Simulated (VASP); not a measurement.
HfCo, 2 atoms in the cell. The structure is cubic, space group Pm-3m (No. 221). Conventional cell: a = 3.164 Å, b = 3.164 Å, c = 3.164 Å, α = 90.00°, β = 90.00°, γ = 90.00°. Hf (site symmetry m-3m) has 8 Co at 2.74 Å as nearest neighbours. Co (site symmetry m-3m) has 8 Hf at 2.74 Å as nearest neighbours. 

```yaml
Program: VASP 6.6.1
Task: electric field gradients
Functional: PBE
Potentials_or_basis: VASP PAW PBE potentials, release 64 (Hf_pv, Co)
Cutoff: 520 eV
k_mesh: 13 × 13 × 13
Occupations: fermi-dirac, width 0.08 eV
Spin: no spin polarisation
Dipole_correction: no
Further_INCAR_settings: ALGO = Normal; EDIFF = 1e-08; NBANDS = 16
```

Potentials or basis: VASP PAW PBE potentials, release 64 (Hf_pv, Co).

Command:

```bash
$ cat potpaw_PBE.64/Hf_pv/POTCAR potpaw_PBE.64/Co/POTCAR > POTCAR
$ mpirun -np 1 vasp_std > vasp.out
```

Hardware: 1 thread of Intel(R) Xeon(R) 6975P-C (Granite Rapids), on a shared host.

Task: Estimate the wall time of this run.

Result: Run time: 16 s on 1 thread of Intel(R) Xeon(R) 6975P-C (Granite Rapids), on a shared host, peak memory 0.17 GiB. Counts: scf iterations 20, k points 84.
